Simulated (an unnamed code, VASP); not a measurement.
**Cross-check of MoP between VASP and the unnamed code**

Wanted: the spread between two codes on one cell, functional and k mesh. The structure shown is the end of the unnamed-code relaxation below.

Method: plane waves, with VASP 6.6.1 beside it; single point at PBE, in the unnamed code.

## Step 1: The structure

The structure is hexagonal, space group P-6m2 (No. 187). The conventional cell has a = 3.242 Å, b = 3.242 Å, c = 3.195 Å, α = 90.00°, β = 90.00°, γ = 120.00°. Mo has 6 P at 2.46 Å nearest. Nearest to P lie 6 Mo at 2.46 Å. Farther neighbours are not listed.

Structure file:

```cif
data_structure
_symmetry_space_group_name_H-M 'P-6m2'
_symmetry_Int_Tables_number 187
_cell_length_a 3.2418
_cell_length_b 3.2418
_cell_length_c 3.1946
_cell_angle_alpha 90.000
_cell_angle_beta 90.000
_cell_angle_gamma 120.000
_cell_volume 29.07
loop_
_atom_site_label
_atom_site_type_symbol
_atom_site_symmetry_multiplicity
_atom_site_Wyckoff_symbol
_atom_site_fract_x
_atom_site_fract_y
_atom_site_fract_z
_atom_site_occupancy
Mo1 Mo 1 a 0.00000 0.00000 0.00000 1
P1 P 1 d 0.33333 0.66667 0.50000 1
```

## Step 2: unnamed code: relaxation, PBE

The unnamed code runs on its default PAW (the set named soft_2) files.

This run makes the geometry at which the two programs are then compared.

Contents of input.yaml:

```yaml
crystal:
  lattice:
    - [3.223, 0.0, 0.0]
    - [-1.6115, 2.7911998764, 0.0]
    - [0.0, 0.0, 3.191]
  atoms:
    - { symbol: Mo, position: [0.0, 0.0, 0.0] }
    - { symbol: P, position: [0.3333333333, 0.6666666667, 0.5] }
kpoints:
  mp_grid: { grid: [18, 18, 14] }
scf:
  occupations: { method: fermi_dirac, width: 0.08 }
hamiltonian:
  xc: pbe
  pseudopotentials: { kind: paw }
output:
  forces: true
relax:
  f_tol: 0.01
  max_steps: 50
  cell: {}
```

The run is started by

```
$ dft run input.yaml --threads 4 --pin off --max-ram 8192MiB --backend cpu --events-out ev --progress --plain --runs-dir out
```

Numbers of over 12 decimals in the logs are rounded to 6 here.

Output:

```text
Engine: dft, aarch64-unknown-linux-gnu
Pseudopotentials: kind: paw
Pseudopotential: Mo, paw, valence charge 14, recommended cutoff 420 eV (normal), Mo.paw
Pseudopotential: P, paw, valence charge 5, recommended cutoff 420 eV (normal), P.paw
Functional definition: PBE
  parameter kappa = 0.804
  parameter beta = 0.066725
  exchange = pbe_x(kappa = kappa, mu = beta*pi^2/3)
  correlation = pbe_c(beta = beta)
Crystal: 2 atoms, lattice volume = 28.706 Å³
Basis set: ecut = 420 eV, 551 PW (Γ), exchange–correlation on 48×48×48 points (8 copies of the dense FFT grid, shifted against one another)
Bands: 14, of which v1, the nominal top of the filled ones, is band 10 counted from 1 (9 counted from 0)
Symmetry: 12 space group operations
Space group: P-6m2 (ITA 187), of the structure as read, at distance tolerance 3.1e-5 Å
k-points: 296 of 4536 (time reversal used)
Non-local potential: Mo, projectors of the file, l = 0: 3, l = 1: 2, l = 2: 2, l = 3: 1
Non-local potential: P, projectors of the file, l = 0: 2, l = 1: 2, l = 2: 2
PAW form: soft (Blöchl's): semilocal exchange-correlation on the pseudo side does not see the compensation charge
PAW one-centre angular grid: Mo, 590 points (default); XC on 64 Gauss nodes
PAW one-centre angular grid: P, 110 points (default); XC on 64 Gauss nodes
Initial density: superposition of atomic densities (neutral atoms: chi_scale 0, normalization atom), corrected by the library's trained network
Initial wavefunctions: pseudopotential atomic-orbital guess
Functional: x = pbe(κ = 0.804, μ = 0.219515), c = pbe(β = 0.066725)
SCF iter   1: F=—  HF=-5713.070652 eV  |F-HF|=—  |Δ(HF+E_count)|=         —  Δρ=6.69e-3  dr2=5.27e-3  ethr=1.77e-3  ⟨swp⟩=5.1  Hψ=24351  notcnv=0
preconditioner: auto → none  [metal: Δε(μ)=0.037 eV  Ē_g=8.823 eV  σ=0.080 eV  W_gap=0.11  n_scr=8 (ndim 8)  ℏωp=23.0 eV  f_vac=0.000  D(μ)=0.83/eV (n_scr^D=8)  sad-step TF]
SCF iter   2: F=—  HF=-5713.071726 eV  |F-HF|=—  |Δ(HF+E_count)|=   1.07e-3  Δρ=3.97e-3  dr2=2.27e-3  ethr=2.78e-5  ⟨swp⟩=1.1  Hψ=6541  notcnv=0
SCF iter   3: F=—  HF=-5713.072317 eV  |F-HF|=—  |Δ(HF+E_count)|=   5.90e-4  Δρ=3.11e-4  dr2=1.78e-5  ethr=1.20e-5  ⟨swp⟩=2.1  Hψ=5752  notcnv=0
SCF iter   4: F=—  HF=-5713.072315 eV  |F-HF|=—  |Δ(HF+E_count)|=   1.22e-6  Δρ=6.71e-5  dr2=7.25e-7  ethr=9.36e-8  ⟨swp⟩=2.0  Hψ=6695  notcnv=0
iter 5 did not close the SCF: its close was put off for the readings that it lacked (scf_convergence_deferred on its scf_iter line)
SCF iter   5: F=-5713.072316 eV  HF=-5713.072316 eV  |F-HF|=1.54e-9  |Δ(HF+E_count)|=   2.54e-7  Δρ=1.36e-5  dr2=3.55e-8  ethr=3.82e-9  ⟨swp⟩=2.7  Hψ=6557  notcnv=0
SCF iter   6: F=-5713.072316 eV  HF=-5713.072316 eV  |F-HF|=1.59e-10  |Δ(HF+E_count)|=   1.12e-8  Δρ=2.31e-6  dr2=9.93e-10  ethr=1.87e-10  ⟨swp⟩=2.3  Hψ=14339  notcnv=0
SCF 1 converged in 6 iterations: F = -5713.072316 eV  dr2 = 9.93e-10
  greatest PAW one-centre occupation: 0.998 electrons in one spin orbital (limit 2), on the Mo atom at site 0 (counted from 0), in its partial waves of l = 0
relax step   1: F+E_penalty+E_count = -5713.07231558 eV  Δ(F+E_penalty+E_count) = +0.000e0 eV  max|allowed force component| = 9.252e-18 eV/Å  Δτ_max = 0.0000 Å  P = +2.737 GPa  Ω = 28.706 Å³  (6 SCF iters, dr2 threshold 1.00e-7 eV, accepted)
[...]
relax step   2: F+E_penalty+E_count = -5713.07419896 eV  Δ(F+E_penalty+E_count) = -1.883e-3 eV  max|allowed force component| = 3.701e-17 eV/Å  Δτ_max = 0.0000 Å  P = -0.773 GPa  Ω = 29.218 Å³  energy of the carried Pulay correction = -1.207e-4 eV  (6 SCF iters, dr2 threshold 2.00e-7 eV, accepted)
[...]
relax step   3: F+E_penalty+E_count = -5713.07548634 eV  Δ(F+E_penalty+E_count) = -1.287e-3 eV  max|allowed force component| = 0.000e0 eV/Å  Δτ_max = 0.0000 Å  P = +0.002 GPa  Ω = 29.076 Å³  energy of the carried Pulay correction = -8.973e-5 eV  (6 SCF iters, dr2 threshold 2.00e-7 eV, accepted)
[...]
relax step   4: F+E_penalty+E_count = -5713.07548823 eV  Δ(F+E_penalty+E_count) = -1.890e-6 eV  max|allowed force component| = 0.000e0 eV/Å  Δτ_max = 0.0000 Å  P = +0.003 GPa  Ω = 29.074 Å³  energy of the carried Pulay correction = -8.945e-5 eV  (7 SCF iters, dr2 threshold 8.27e-9 eV, accepted)
[...]
relax step   5: F+E_penalty+E_count = -5713.07557963 eV  Δ(F+E_penalty+E_count) = -9.140e-5 eV  max|allowed force component| = 1.850e-17 eV/Å  Δτ_max = 0.0000 Å  P = +0.005 GPa  Ω = 29.074 Å³  stress off target by 4.79e-3 GPa  SCF on the basis re-selected at this cell (its energy is not comparable with the rows above)  (8 SCF iters)
basis re-selected at this cell: Δ(F+E_penalty+E_count) = -9.140e-5 eV, ΔP = +0.001 GPa vs the last step (what re-selecting the basis moved, of the pressure what is left beyond the Pulay correction that the steps carried, after the strain that the cell walked since its last selection, with what the two solves' SCF thresholds leave and, on support functions, any second-order correction that the steps lacked; it is no m [...]
SCF converged after 8 iterations
Free energy (F): -5713.075580 eV
Harris-Foulkes:  -5713.075580 eV  (|F-HF|=1.82e-12)
Internal energy: -5713.057447 eV  (E = F + TS)
E sigma→0 (E₀):  -5713.066513 eV
Entropy (-TS):   -0.018133 eV (-9.066 meV/atom)
Fermi energy:    16.986577 eV
--- Per-component energies (eV) ---
  E_band       = -67.142007
  E_kinetic    = 516.610046
  E_local      = -1035.207269  (includes V_loc(G=0)·N_el)
  E_nonlocal   = 176.233376
  E_hartree    = 359.852534
  E_xc         = -247.233269
  E_vxc        = -292.856168  (∫ρ·V_xc dr)
  E_paw        = -3770.775956  (= ΣΔE_a)
  E_vpaw       = -151.627112  (= ΣTr[D̂ρ^β])
  E_aug_tail   = 0.000053  (compensation charges beyond the density's cutoff)
  E_ewald      = -1712.536960
  E_smearing   = -0.018133  (= −TS)
  E_closure    = -0.000000  (closes the sum)
  Σ components = -5713.075580   (vs F -5713.075580, Δ=0.00e0)
--- Forces (eV/Å), atoms counted from 1 ---
  atom   1  Mo    -0.00000000     0.00000000     0.00000000
  atom   2  P      0.00000000     0.00000000     0.00000000
  max |Σ_I F_I| component: 3.70e-17 eV/Å
--- Stress (GPa, compression-positive) ---
        0.004534       0.000000       0.000000
        0.000000       0.004534       0.000000
        0.000000       0.000000       0.004794
  P = ⅓ Tr σ = 0.0046 GPa (0.046 kbar)
--- Relaxed structure (4 steps of the walk, 4 accepted, 1 SCFs on fresh bases) ---
  F+E_penalty+E_count = -5713.07557963 eV   max|allowed force component| = 1.850e-17 eV/Å   (the final SCF, on the basis selected at the relaxed cell)
  cell:  # Å, volume = 29.0743 Å³
    - [3.241780, 0, 0.0]
    - [-1.620890, 2.807464, 0.0]
    - [0.0, 0.0, 3.194562]
  atoms:
    - { symbol: Mo, position: [0, -3.7007434155248937e-17, 0.0] }
    - { symbol: P, position: [0.333333, 0.666667, 0.500000] }
```

Elapsed: 12 s, on 4 threads of Arm Neoverse V1, shared host; peak memory 0.46 GiB.

The column dr2 measures how far the density is from self-consistency, as an energy; F and HF (Harris–Foulkes) agree once it is small.

## Step 3: VASP: single point, PBE

The same cell, functional, mesh and smearing now go to VASP, with its own data sets and cutoff.

Lines of VASP's logs that name or quote its potential files are left out.

Contents of INCAR:

```
SYSTEM = MoP
PREC = Accurate
ENCUT = 400
EDIFF = 1E-06
NELM = 100
ISMEAR = -1
SIGMA = 0.08
LREAL = .FALSE.
ALGO = Normal
GGA = PE
NBANDS = 15
LASPH = .TRUE.
LORBIT = 11
LWAVE = .FALSE.
LCHARG = .FALSE.
KPAR = 2
ISIF = 2
```

Contents of POSCAR:

```
MoP
1.0
    3.2417796703      0.0000000000      0.0000000000
   -1.6208898352      2.8074635480      0.0000000000
    0.0000000000      0.0000000000      3.1945617702
Mo P
1 1
Direct
    0.0000000000      0.0000000000      0.0000000000
    0.3333333333      0.6666666667      0.5000000000
```

Contents of KPOINTS:

```
Automatic mesh
0
Gamma
18 18 14
0 0 0
```

Potentials, in the order of the species: Mo_sv and P (PBE family, release 64).

The run is started by

```
$ mpirun -np 2 vasp_std
```

Output:

```text
[banner, memory and clock lines left out]
running    2 mpi-ranks, on    1 nodes
 distrk:  each k-point on    1 cores,    2 groups
 distr:  one band on    1 cores,    1 groups

 POSCAR found type information on POSCAR MoP
 POSCAR found :  2 types and       2 ions
 LDA part: xc-table for (Slater+PW92), standard interpolation
 POSCAR, INCAR and KPOINTS ok, starting setup
 FFT: planning ... GRIDC
 FFT: planning ... GRID_SOFT
 FFT: planning ... GRID
 WAVECAR not read
 entering main loop
       N       E                     dE             d eps       ncg     rms          rms(c)
DAV:   1     0.952353393518E+02    0.95235E+02   -0.86797E+03  8984   0.990E+02
DAV:   2    -0.167799643865E+02   -0.11202E+03   -0.10958E+03 11036   0.289E+02
DAV:   3    -0.186925872841E+02   -0.19126E+01   -0.18974E+01 10637   0.364E+01
DAV:   4    -0.187016345332E+02   -0.90472E-02   -0.90440E-02 11071   0.284E+00
DAV:   5    -0.187017078615E+02   -0.73328E-04   -0.73328E-04 10686   0.238E-01    0.211E+01
DAV:   6    -0.177252353271E+02    0.97647E+00   -0.42477E+00  9762   0.173E+01    0.491E+00
DAV:   7    -0.176855398566E+02    0.39695E-01   -0.21980E-01  9153   0.399E+00    0.383E+00
DAV:   8    -0.176748248932E+02    0.10715E-01   -0.30530E-02 11225   0.141E+00    0.295E-01
DAV:   9    -0.176747845560E+02    0.40337E-04   -0.61665E-04  9797   0.237E-01    0.188E-01
DAV:  10    -0.176748204479E+02   -0.35892E-04   -0.23195E-04 10868   0.146E-01    0.285E-02
DAV:  11    -0.176748198707E+02    0.57724E-06   -0.19533E-05  9916   0.419E-02    0.201E-02
DAV:  12    -0.176748194020E+02    0.46868E-06   -0.11543E-06  6722   0.852E-03
   1 F= -.17674819E+02 E0= -.17665766E+02  d E =-.181060E-01
```

From OUTCAR (step 3):

```text
ion  position               nearest neighbor table
   1  0.000  0.000  0.000-   2 2.46   2 2.46   2 2.46   2 2.46   2 2.46   2 2.46
   2  0.333  0.667  0.500-   1 2.46   1 2.46   1 2.46   1 2.46   1 2.46   1 2.46

  LATTYP: Found a hexagonal cell.
 ALAT       =     3.2417796703
 C/A-ratio  =     0.9854345746

 Subroutine GETGRP returns: Found 12 space group operations
 (whereof 12 operations were pure point group operations)

The static configuration has the point symmetry D_3h.

 Found    296 irreducible k-points:

   k-points           NKPTS =    296   k-points in BZ     NKDIM =    296   number of bands    NBANDS=     15

   dimension x,y,z NGX =    24 NGY =   24 NGZ =   24
   dimension x,y,z NGXF=    48 NGYF=   48 NGZF=   48

   ENCUT  =  400.0 eV  29.40 Ry    5.42 a.u.   5.29  5.29  5.21*2*pi/ulx,y,z

   NELECT =      19.0000    total number of electrons

 k-points in reciprocal lattice and weights: Automatic mesh
   0.00000000  0.00000000  0.00000000       0.000
   0.05555556  0.00000000  0.00000000       0.001
   0.11111111  0.00000000  0.00000000       0.001
   0.16666667  0.00000000  0.00000000       0.001
   0.22222222  0.00000000  0.00000000       0.001
   0.27777778  0.00000000  0.00000000       0.001
   0.33333333  0.00000000  0.00000000       0.001
   0.38888889 -0.00000000  0.00000000       0.001
   0.44444444  0.00000000  0.00000000       0.001
[...]
0.33333333  0.27777778  0.50000000       0.003
   0.33333333  0.33333333  0.50000000       0.000

 average (electrostatic) potential at core
       1 -70.1751       2 -77.5232

 E-fermi :  11.7156

 k-point     1 :       0.0000    0.0000    0.0000
  band No.  band energies     occupation
    ...
      5      -2.1117      2.00000
      6       7.6261      2.00000
      7       8.4384      2.00000
      8       8.4384      2.00000
      9      11.0593      1.99945
     10      11.9981      0.05682
     11      11.9981      0.05682
     12      15.7969      0.00000
     13      15.7969      0.00000
     14      17.2071      0.00000
    ...

 k-point     2 :       0.0556    0.0000    0.0000
  band No.  band energies     occupation
    ...
      5      -2.0558      2.00000
      6       7.5995      2.00000
      7       8.3822      2.00000
      8       8.4863      2.00000
      9      10.6816      2.00000
     10      11.9754      0.07475
     11      12.4200      0.00030
     12      15.5387      0.00000
     13      15.6815      0.00000
     14      17.4233      0.00000
    ...

 k-point     3 :       0.1111    0.0000    0.0000
  band No.  band energies     occupation
    ...
      5      -1.8909      2.00000
      6       7.4445      2.00000
      7       8.3127      2.00000
      8       8.6274      2.00000
      9      10.0942      2.00000
     10      11.9111      0.15974
     11      13.1341      0.00000
     12      14.9386      0.00000
     13      15.3848      0.00000
     14      17.9516      0.00000
    ...

  Total       -0.0711839     -0.0711839     -0.0722356      0.0000000     -0.0000000     -0.0000000
  in kB       -3.9226868     -3.9226868     -3.9806403      0.0000000     -0.0000000     -0.0000000
  external PRESSURE =      -3.9420046 kB  Pullay stress =       0.0000000 kB

  energy-cutoff  :      400.00
  volume of cell :       29.07
      direct lattice vectors                 reciprocal lattice vectors
     3.241779670  0.000000000  0.000000000     0.308472537  0.178096702  0.000000000
    -1.620889835  2.807463548  0.000000000     0.000000000  0.356193405  0.000000000
     0.000000000  0.000000000  3.194561770     0.000000000  0.000000000  0.313031981

 POSITION                                       TOTAL-FORCE (eV/Angst)
 -----------------------------------------------------------------------------------
      0.00000      0.00000      0.00000         0.000000      0.000000      0.000000
     -0.00000      1.87164      1.59728        -0.000000      0.000000      0.000000
 -----------------------------------------------------------------------------------
    total drift:                                0.000000     -0.000000      0.000000

  FREE ENERGIE OF THE ION-ELECTRON SYSTEM (eV)
  ---------------------------------------------------
  free  energy   TOTEN  =       -17.6748194020 eV

  energy  without entropy=      -17.6567134032  energy(sigma->0) =      -17.66576640

 total charge
# of ion       s       p       d       tot
------------------------------------------
    1        2.269   6.189   4.102  12.561
    2        1.013   1.506   0.000   2.519
--------------------------------------------------
tot          3.282   7.695   4.102  15.080

[... 3 further parts left out ...]
```

This run has no spin polarisation. Its electron count is odd, so without a moment it is a metal by construction.

## Step 4: Side by side

Known differences besides the PAW data sets themselves: the cutoff is 420 eV in the unnamed code and 400 eV in VASP; the unnamed code's pressure holds a Pulay correction, VASP's none. Total energies have different zeros and are not compared.

The two programs side by side:

| quantity | unnamed code | VASP | difference |
| --- | --- | --- | --- |
| pressure (GPa) | 0.00 | -0.39 | +0.40 |

## Step 5: Outcome

```json
{"difference in pressure (single point, PBE)": "0.40 GPa"}
```

In words: The difference in pressure is 0.40 GPa (single point, PBE), within the 1 GPa picked in this series as the mark of a large difference. How closely two codes agree says nothing of how well the functional describes the real material.

[Lines on the potential files, build, host, timing and source positions are cut from VASP's logs without a mark.]

[Logs are printed without paths, hosts, clocks, repeated set-up lines and the standing remarks that a program may print on its own settings, such as how far it seeks lower states.]

[Hosts, paths, dates, database ids (printed as entryN), source tags and the programs' standing remarks are cut or masked in the printed files.]
